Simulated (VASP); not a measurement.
# Cs2RbInF6 (Fm-3m) in VASP: single point with r2SCAN

Aim: the single point of Cs2RbInF6 with r2SCAN.

Program: VASP 6.6.1. These are calculated values, not measurements. Logs are shortened: lines on timing, memory, paths and dates and some standing lists are left out, and cuts for length are marked.

### Step 1. The cell of the first run

The structure is cubic, space group Fm-3m (No. 225). The conventional cell has a = 9.462 Å, b = 9.462 Å, c = 9.462 Å, α = 90.00°, β = 90.00°, γ = 90.00°. Cs (site symmetry -43m) has 12 F at 3.36 Å and 4 Rb at 4.10 Å and 4 In at 4.10 Å within 4.4 Å. Within 3.5 Å of Rb (site symmetry m-3m) lie 6 F at 2.65 Å. Within 2.8 Å of In (site symmetry m-3m) lie 6 F at 2.08 Å. F (site symmetry 4mm) has 1 In at 2.08 Å and 1 Rb at 2.65 Å within 2.8 Å.

### Step 2. Single point, r2SCAN

POSCAR

```
Cs2RbInF6
1.0
    0.0000000000      4.7310047510      4.7310047510
    4.7310047510      0.0000000000      4.7310047510
    4.7310047510      4.7310047510      0.0000000000
Cs Rb In F
2 1 1 6
Direct
    0.7500000000      0.7500000000      0.7500000000
    0.2500000000      0.2500000000      0.2500000000
    0.5000000000      0.5000000000      0.5000000000
    0.0000000000      0.0000000000      0.0000000000
    0.7803559756      0.2196440244      0.2196440244
    0.2196440244      0.2196440244      0.7803559756
    0.2196440244      0.7803559756      0.7803559756
    0.2196440244      0.7803559756      0.2196440244
    0.7803559756      0.2196440244      0.7803559756
    0.7803559756      0.7803559756      0.2196440244
```

INCAR.step1

```
SYSTEM = Cs2RbInF6
ALGO = Normal ; EDIFF = 1E-4
ENCUT = 520 ; GGA = PE
ISMEAR = 0 ; LASPH = .TRUE.
LCHARG = .FALSE. ; LREAL = .FALSE.
LWAVE = .TRUE. ; NBANDS = 52
NELM = 80 ; PREC = Accurate
SIGMA = 0.02
```

INCAR.step2

```
SYSTEM = Cs2RbInF6
ALGO = Normal ; EDIFF = 1E-6
ENCUT = 520 ; ISIF = 2
ISMEAR = 0 ; ISTART = 1
LASPH = .TRUE. ; LCHARG = .FALSE.
LMIXTAU = .TRUE. ; LREAL = .FALSE.
LWAVE = .FALSE. ; METAGGA = R2SCAN
NBANDS = 52 ; NELM = 80
PREC = Accurate ; SIGMA = 0.02
```

KPOINTS

```
k-points
0
G
  4 4 4
  0 0 0
```

Potentials or basis: VASP PAW PBE potentials, release 64 (Cs_sv, Rb_sv, In_d, F).

Started as:

```
cat potpaw_PBE.64/Cs_sv/POTCAR potpaw_PBE.64/Rb_sv/POTCAR potpaw_PBE.64/In_d/POTCAR potpaw_PBE.64/F/POTCAR > POTCAR
cp INCAR.step1 INCAR
mpirun -np 1 vasp_std > vasp.out
cp INCAR.step2 INCAR
mpirun -np 1 vasp_std > vasp.out
```

OUTCAR:

```text
SYSTEM = Cs2RbInF6
   EDIFF = 1E-6
   ENCUT = 520
   ISIF = 2
   ISMEAR = 0
   ISTART = 1
   LASPH = .TRUE.
   LREAL = .FALSE.
   METAGGA = R2SCAN
   NELM = 80
   PREC = Accurate

 ion  position               nearest neighbor table
   1  0.750  0.750  0.750-   3 4.10   3 4.10   3 4.10   3 4.10
   2  0.250  0.250  0.250-   3 4.10   3 4.10   3 4.10   3 4.10
   3  0.500  0.500  0.500-   5 2.65   6 2.65   7 2.65   8 2.65   9 2.65  10 2.65   2 4.10   2 4.10
                             1 4.10   2 4.10   2 4.10   1 4.10   1 4.10   1 4.10   4 4.73   4 4.73
   4  0.000  0.000  0.000-   5 2.08   6 2.08   7 2.08   8 2.08   9 2.08  10 2.08   3 4.73   3 4.73
                             3 4.73   3 4.73   3 4.73   3 4.73
   5  0.780  0.220  0.220-   4 2.08   3 2.65
   6  0.220  0.220  0.780-   4 2.08   3 2.65
   7  0.220  0.780  0.780-   4 2.08   3 2.65
   8  0.220  0.780  0.220-   4 2.08   3 2.65
   9  0.780  0.220  0.780-   4 2.08   3 2.65
  10  0.780  0.780  0.220-   4 2.08   3 2.65

  LATTYP: Found a face centered cubic cell.
 ALAT       =     9.4620095020

  Lattice vectors:

 A1 = (   0.0000000000,   4.7310047510,   4.7310047510)
 A2 = (   4.7310047510,   0.0000000000,   4.7310047510)
 A3 = (   4.7310047510,   4.7310047510,   0.0000000000)

Analysis of symmetry for initial positions (statically):
=====================================================================
 Subroutine PRICEL returns:
 Original cell was already a primitive cell.

 Routine SETGRP: Setting up the symmetry group for a
 face centered cubic supercell.

 Subroutine GETGRP returns: Found 48 space group operations
 (whereof 48 operations were pure point group operations)
 out of a pool of 48 trial point group operations.

The static configuration has the point symmetry O_h .

Analysis of symmetry for dynamics (positions and initial velocities):
=====================================================================
 Subroutine PRICEL returns:
 Original cell was already a primitive cell.

 Routine SETGRP: Setting up the symmetry group for a
 face centered cubic supercell.

 Subroutine GETGRP returns: Found 48 space group operations
 (whereof 48 operations were pure point group operations)
 out of a pool of 48 trial point group operations.

The dynamic configuration has the point symmetry O_h .

 Subroutine INISYM returns: Found 48 space group operations
[... 102 lines left out ...]
   ISIF   =      2    stress and relaxation
   ISYM   =      2    0-nonsym 1-usesym 2-fastsym
   POTIM  = 0.5000    time-step for ionic-motion
   TEBEG  =    0.0;   TEEND  =   0.0 temperature during run
   PSTRESS=    0.0 pullay stress
   NELECT =      82.0000    total number of electrons
   NUPDOWN=      -1.0000    fix difference up-down
   EMIN   =  10.00;   EMAX   =-10.00  energy-range for DOS
   EFERMI =   0.00;   METHOD = LEGACY
   ISMEAR =     0;   SIGMA  =   0.02  broadening in eV -4-tet -1-fermi 0-gaus
   EFERMI_NEDOS =   21; number of points for ismear=-14 and -15
   IALGO  =     38    algorithm
   IMIX   =      4    mixing-type and parameters
     AMIX     =   0.40;   BMIX     =  1.00
     AMIX_MAG =   1.60;   BMIX_MAG =  1.00
  volume/ion in A,a.u.               =      21.18       142.92
  Fermi-wavevector in a.u.,A,eV,Ry     =   1.193208  2.254836 19.371223  1.423745
  Thomas-Fermi vector in A             =   2.329228
   LORBIT       =      0    0 simple, 1 ext, 2 COOP (PROOUT), +10 PAW based schemes
   METAGGA = R2SCAN    functional components
   LHFCALC =     F    Hartree Fock is set to
   AEXX    =    0.0000 exact exchange contribution
   IVDW    =     0    specifies the selected vdW correction
   LEPSILON=     F    determine dielectric tensor
   LRPA    =     F    only Hartree local field effects (RPA)
 non-spin polarized calculation
 Gauss-broadening in eV      SIGMA  =   0.02
  energy-cutoff  :      520.00
  volume of cell :      211.78
 maximum number of plane-waves:      5769
 NGX is ok and might be reduce to    50
   NGX = 25   NGY = 25   NGZ = 25

 number of electron      82.0000065 magnetization

 Free energy of the ion-electron system (eV)
  ---------------------------------------------------
  ext. energy  EPLUGINS =         0.00000000
  ---------------------------------------------------
  free energy    TOTEN  =      -134.98641367 eV

  energy without entropy =     -134.98641367  energy(sigma->0) =     -134.98641367

 E-fermi :  -2.0379     XC(G=0):  -9.0629

 val. band max:       -2.2107342065   @ k =  -0.2500   0.2500   0.0000
 cond. band min:       4.1321453593   @ k =   0.0000   0.0000   0.0000
 fundamental gap:      6.3428795658
 Fermi energy:        -2.0379144299

 k-point     1 :       0.0000    0.0000    0.0000
  band No.  band energies     occupation
      1     -25.0779      2.00000
      2     -23.0358      2.00000
      3     -22.8491      2.00000
      4     -22.8491      2.00000
      5     -22.8098      2.00000
      6     -22.8098      2.00000
[... 429 lines left out ...]
     51       8.5055      0.00000
     52       8.9179      0.00000

------------------------ aborting loop because EDIFF is reached ----------------------------------------

  FORCE on cell =-STRESS in cart. coord.  units (eV):
  Direction    XX          YY          ZZ          XY          YZ          ZX
  --------------------------------------------------------------------------------------
  -------------------------------------------------------------------------------------
  Total        0.2771572      0.2771572      0.2771572      0.0000000      0.0000000     -0.0000000
  in kB        2.0967494      2.0967494      2.0967494      0.0000000      0.0000000     -0.0000000
  external PRESSURE =       2.0967494 kB  Pullay stress =       0.0000000 kB

 VOLUME and BASIS-vectors are now :
 -----------------------------------------------------------------------------
  energy-cutoff  :      520.00
  volume of cell :      211.78
      direct lattice vectors                 reciprocal lattice vectors
     0.000000000  4.731004751  4.731004751    -0.105685795  0.105685795  0.105685795
     4.731004751  0.000000000  4.731004751     0.105685795 -0.105685795  0.105685795
     4.731004751  4.731004751  0.000000000     0.105685795  0.105685795 -0.105685795

 POSITION                                       TOTAL-FORCE (eV/Angst)
 -----------------------------------------------------------------------------------
      7.09651      7.09651      7.09651         0.000000      0.000000      0.000000
      2.36550      2.36550      2.36550         0.000000     -0.000000     -0.000000
      4.73100      4.73100      4.73100         0.000000     -0.000000     -0.000000
      0.00000      0.00000      0.00000         0.000000      0.000000      0.000000
      2.07827      4.73100      4.73100         0.094394      0.000000      0.000000
      4.73100      4.73100      2.07827         0.000000      0.000000      0.094394
      7.38374      4.73100      4.73100        -0.094394      0.000000      0.000000
      4.73100      2.07827      4.73100         0.000000      0.094394      0.000000
      4.73100      7.38374      4.73100         0.000000     -0.094394      0.000000
      4.73100      4.73100      7.38374         0.000000      0.000000     -0.094394
 -----------------------------------------------------------------------------------
    total drift:                                0.000000      0.000000     -0.000000

  FREE ENERGIE OF THE ION-ELECTRON SYSTEM (eV)
  ---------------------------------------------------
  free  energy   TOTEN  =      -134.9864136657 eV

  energy  without entropy=     -134.9864136657  energy(sigma->0) =     -134.98641367
```

OUTCAR.step1:

```text
SYSTEM = Cs2RbInF6
   EDIFF = 1E-4
   ENCUT = 520
   GGA = PE
   ISMEAR = 0
[... 676 lines left out ...]
      7.38374      4.73100      4.73100        -0.368977      0.000000      0.000000
      4.73100      2.07827      4.73100        -0.000000      0.368977      0.000000
      4.73100      7.38374      4.73100        -0.000000     -0.368977      0.000000
      4.73100      4.73100      7.38374        -0.000000      0.000000     -0.368977
 -----------------------------------------------------------------------------------
    total drift:                                0.000000      0.000000     -0.000000

  FREE ENERGIE OF THE ION-ELECTRON SYSTEM (eV)
  ---------------------------------------------------
  free  energy   TOTEN  =       -43.3175922941 eV

  energy  without entropy=      -43.3175922941  energy(sigma->0) =      -43.31759229
```

OSZICAR.step1:

```text
N       E                     dE             d eps       ncg     rms          rms(c)
DAV:   1     0.873558008351E+03    0.87356E+03   -0.39094E+04   832   0.157E+03
DAV:   2     0.572005201410E+02   -0.81636E+03   -0.77608E+03  1012   0.399E+02
DAV:   3    -0.441838627600E+02   -0.10138E+03   -0.10039E+03   892   0.156E+02
DAV:   4    -0.491692410981E+02   -0.49854E+01   -0.49564E+01  1184   0.368E+01
DAV:   5    -0.493348703907E+02   -0.16563E+00   -0.16549E+00  1256   0.554E+00    0.158E+01
DAV:   6    -0.432670826168E+02    0.60678E+01   -0.23283E+01  1228   0.397E+01    0.993E+00
DAV:   7    -0.433867030414E+02   -0.11962E+00   -0.33986E+00   952   0.759E+00    0.402E+00
DAV:   8    -0.433285489549E+02    0.58154E-01   -0.22301E-01  1184   0.281E+00    0.179E+00
DAV:   9    -0.433142683439E+02    0.14281E-01   -0.79593E-02  1212   0.188E+00    0.249E-01
DAV:  10    -0.433168806755E+02   -0.26123E-02   -0.10535E-02  1232   0.578E-01    0.132E-01
DAV:  11    -0.433175552938E+02   -0.67462E-03   -0.11927E-03   924   0.175E-01    0.297E-02
DAV:  12    -0.433175922941E+02   -0.37000E-04   -0.71818E-05   696   0.470E-02
   1 F= -.43317592E+02 E0= -.43317592E+02  d E =-.106745E-23
```

Wall time 13 min (1 thread of Oxide Virtual Turin-like, shared host); peak memory 0.41 GiB.

What came out:

```yaml
Free_energy: -134.9864 eV
Pressure: 0.2 GPa
Largest_force: 0.094 eV/Å
Band_gap_on_the_k_mesh: 6.34 eV (least direct gap 6.58 eV)
```

Forces on the atoms (eV/Å):
```
Cs   0.000  0.000  0.000
Cs   0.000  0.000  0.000
Rb   0.000  0.000  0.000
In   0.000  0.000  0.000
F    0.094  0.000  0.000
F    0.000  0.000  0.094
F   -0.094  0.000  0.000
F    0.000  0.094  0.000
F    0.000 -0.094  0.000
F    0.000  0.000 -0.094
```

Caveat: the PAW data sets were made with another functional, which shifts forces and pressure a little; spin-orbit coupling is left out, which moves the levels of the heavy elements. A k mesh can miss the band edges.
